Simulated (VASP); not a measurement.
# ZnNi (P4/mmm) in VASP: a series of runs, part 2 of 2

VASP 6.6.1.

### 4 Single point, r2SCAN (uniaxial strain along c: +1.0 %, then relaxed in part)

The input, POSCAR:

```
ZnNi
1.0
    2.6812317927      0.0000000000      0.0000000000
    0.0000000000      2.6812317927      0.0000000000
    0.0000000000      0.0000000000      3.2206396409
Zn Ni
1 1
Direct
    0.5000000000      0.5000000000      0.5000000000
    0.0000000000      0.0000000000      0.0000000000
```

The input, INCAR.step1:

```
SYSTEM = ZnNi
ALGO     = Normal         ! electronic algorithm
EDIFF    = 1E-4           ! SCF threshold, eV
ENCUT    = 520            ! plane-wave cutoff, eV
GGA      = PE             ! functional
ISMEAR   = 0              ! smearing method
LASPH    = .True.         ! aspherical terms in the spheres
LCHARG   = .False.        ! write CHGCAR
LREAL    = .False.        ! projectors in reciprocal space
LWAVE    = .True.         ! write WAVECAR
NBANDS   = 18             ! bands
NELM     = 100            ! most SCF steps
PREC     = Accurate       ! precision mode
SIGMA    = 0.1            ! smearing width, eV
```

The input, INCAR.step2:

```
SYSTEM = ZnNi
ALGO     = Normal         ! electronic algorithm
EDIFF    = 1E-6           ! SCF threshold, eV
ENCUT    = 520            ! plane-wave cutoff, eV
ISIF     = 2              ! what is computed and relaxed
ISMEAR   = 0              ! smearing method
ISTART   = 1            
LASPH    = .True.         ! aspherical terms in the spheres
LCHARG   = .False.        ! write CHGCAR
LMIXTAU  = .True.       
LREAL    = .False.        ! projectors in reciprocal space
LWAVE    = .False.        ! write WAVECAR
METAGGA  = R2SCAN         ! meta-GGA
NBANDS   = 18             ! bands
NELM     = 100            ! most SCF steps
PREC     = Accurate       ! precision mode
SIGMA    = 0.1            ! smearing width, eV
```

The input, KPOINTS:

```
k-points
0
Gamma
  20 20 16
  0 0 0
```

Run with:

```
> cat potpaw_PBE.64/Zn/POTCAR potpaw_PBE.64/Ni/POTCAR > POTCAR
> cp INCAR.step1 INCAR
> mpirun -np 1 vasp_std > vasp.out
> cp INCAR.step2 INCAR
> mpirun -np 1 vasp_std > vasp.out
```

Run time: 3.9 min. Hardware: 1 thread of Intel Xeon 6975P-C (Granite Rapids), shared host; peak memory 0.34 GiB.

The run converged. Its results:

* Free energy: -21.3632 eV
* Pressure: 0.7 GPa
* Band gap on the k mesh: zero (bands 11 and 12 overlap by 6.62 eV)

Stress tensor (GPa, compression positive):
```
0.89 0.00 0.00
0.00 0.89 0.00
0.00 0.00 0.26
```

Levels at points of the mesh, in eV from the Fermi level:
| k point | band 8 | band 9 | band 10 | band 11 | band 12 | band 13 | band 14 | band 15 |
| --- | --- | --- | --- | --- | --- | --- | --- | --- |
| (0.00, 0.00, 0.00) | -2.28 | -0.96 | -0.96 | -0.75 | 3.64 | 9.94 | 10.51 | 10.51 |
| (0.50, 0.00, 0.00) | -2.40 | -2.34 | -1.52 | -1.03 | 0.50 | 11.29 | 11.48 | 12.50 |
| (0.50, 0.50, 0.00) | -1.43 | -1.43 | -0.45 | -0.45 | -0.20 | 5.15 | 5.70 | 13.62 |
| (0.00, 0.00, 0.50) | -2.57 | -1.43 | -1.43 | -0.98 | -0.79 | 15.18 | 15.18 | 16.19 |
| (0.50, 0.00, 0.50) | -2.11 | -1.55 | -1.21 | -1.00 | -0.73 | 3.38 | 3.91 | 18.62 |
| (0.50, 0.50, 0.50) | -3.29 | -0.81 | -0.19 | 5.74 | 5.74 | 5.83 | 5.83 | 6.01 |

Caveat: the cell differs from its parent crystal (uniaxial strain along c: +1.0 %, then relaxed in part); the PAW data sets were made with another functional, which shifts forces and pressure a little. Spin polarisation is off, so any magnetic state and its effect on volume and gap are missing.

### 5 Single point, r2SCAN

This run uses another cell than the first one, of 9.85 Å³/atom.

The input, POSCAR:

```
ZnNi
1.0
    2.5536800646      0.0000000000      0.0000000000
    0.0000000000      2.5536800646      0.0000000000
    0.0000000000      0.0000000000      3.0195821808
Zn Ni
1 1
Direct
    0.5000000000      0.5000000000      0.5000000000
    0.0000000000      0.0000000000      0.0000000000
```

The input, INCAR.step1:

```
PREC = Accurate
ENCUT = 520
ISMEAR = 0
SIGMA = 0.1
LREAL = False
LASPH = True
NELM = 100
NBANDS = 18
GGA = PE
ALGO = Normal
EDIFF = 1E-4
LWAVE = True
LCHARG = False
```

The input, INCAR.step2:

```
PREC = Accurate
ENCUT = 520
EDIFF = 1E-6
ISMEAR = 0
SIGMA = 0.1
LREAL = False
LASPH = True
NELM = 100
ALGO = Normal
ISIF = 2
LWAVE = False
LCHARG = False
METAGGA = R2SCAN
LMIXTAU = True
NBANDS = 18
ISTART = 1
```

The input, KPOINTS:

```
regular mesh
0
Gamma
  16 16 14
```

Run with:

```
> cat potpaw_PBE.64/Zn/POTCAR potpaw_PBE.64/Ni/POTCAR > POTCAR
> cp INCAR.step1 INCAR
> mpirun -np 1 vasp_std > vasp.out
> cp INCAR.step2 INCAR
> mpirun -np 1 vasp_std > vasp.out
```

It took 7.3 min on 1 thread of Oxide Virtual Turin-like, shared host; peak memory 0.2 GiB.

The run converged. Its results:

```
Free energy            : -20.9712 eV
Pressure               : 41.7 GPa
Band gap on the k mesh : zero (bands 11 and 12 overlap by 7.41 eV)
```

Stress tensor (GPa, compression positive):
```
41.63  0.00  0.00
 0.00 41.63  0.00
 0.00  0.00 41.72
```

Levels at points of the mesh, in eV from the Fermi level:
```csv
k point,band 7,band 8,band 9,band 10,band 11,band 12,band 13,band 14,band 15,band 16
"(0.00, 0.00, 0.00)",-3.07,-2.80,-1.22,-1.22,-1.00,4.20,11.29,11.29,11.58,16.57
"(0.50, 0.00, 0.00)",-4.42,-3.07,-3.03,-2.01,-1.37,0.51,12.93,13.05,14.00,16.21
"(0.50, 0.50, 0.00)",-1.90,-1.72,-1.72,-0.95,-0.95,-0.35,6.16,6.55,15.39,16.66
"(0.00, 0.00, 0.50)",-6.33,-3.36,-1.91,-1.91,-1.18,-1.08,16.89,16.89,17.36,18.13
"(0.50, 0.00, 0.50)",-2.77,-2.70,-2.12,-1.53,-1.28,-0.93,4.29,4.77,20.73,20.92
"(0.50, 0.50, 0.50)",-4.21,-4.21,-1.04,-0.34,6.28,6.28,6.57,6.57,6.79,7.36
```

Caveat: the cell stands under pressure; the PAW data sets were made with another functional, which shifts forces and pressure a little. Spin polarisation is off, so any magnetic state and its effect on volume and gap are missing.

### 6 Summary

| cell | k mesh | gap on the mesh (eV) | pressure (GPa) |
| --- | --- | --- | --- |
| a = 2.704, b = 2.704, c = 3.157 Å, 2 atoms | 20 × 20 × 16 | none | 1.1 |
| a = 2.693, b = 2.693, c = 3.189 Å, 2 atoms | 20 × 20 × 16 | none | 0.9 |
| a = 2.681, b = 2.681, c = 3.221 Å, 2 atoms | 20 × 20 × 16 | none | 0.7 |
| a = 2.554, b = 2.554, c = 3.020 Å, 2 atoms | 16 × 16 × 14 | none | 41.7 |

Alike in all rows: task single point; level r2SCAN; potentials or basis VASP PAW PBE potentials, release 64 (Zn, Ni); no spin polarisation; cutoff (eV) 520; smearing gaussian 0.1 eV.

Caveats: the PAW data sets were made with another functional, which shifts forces and pressure a little; the cell stands under pressure (at least some runs).

Absolute energies hang on the potentials; compare differences alone.
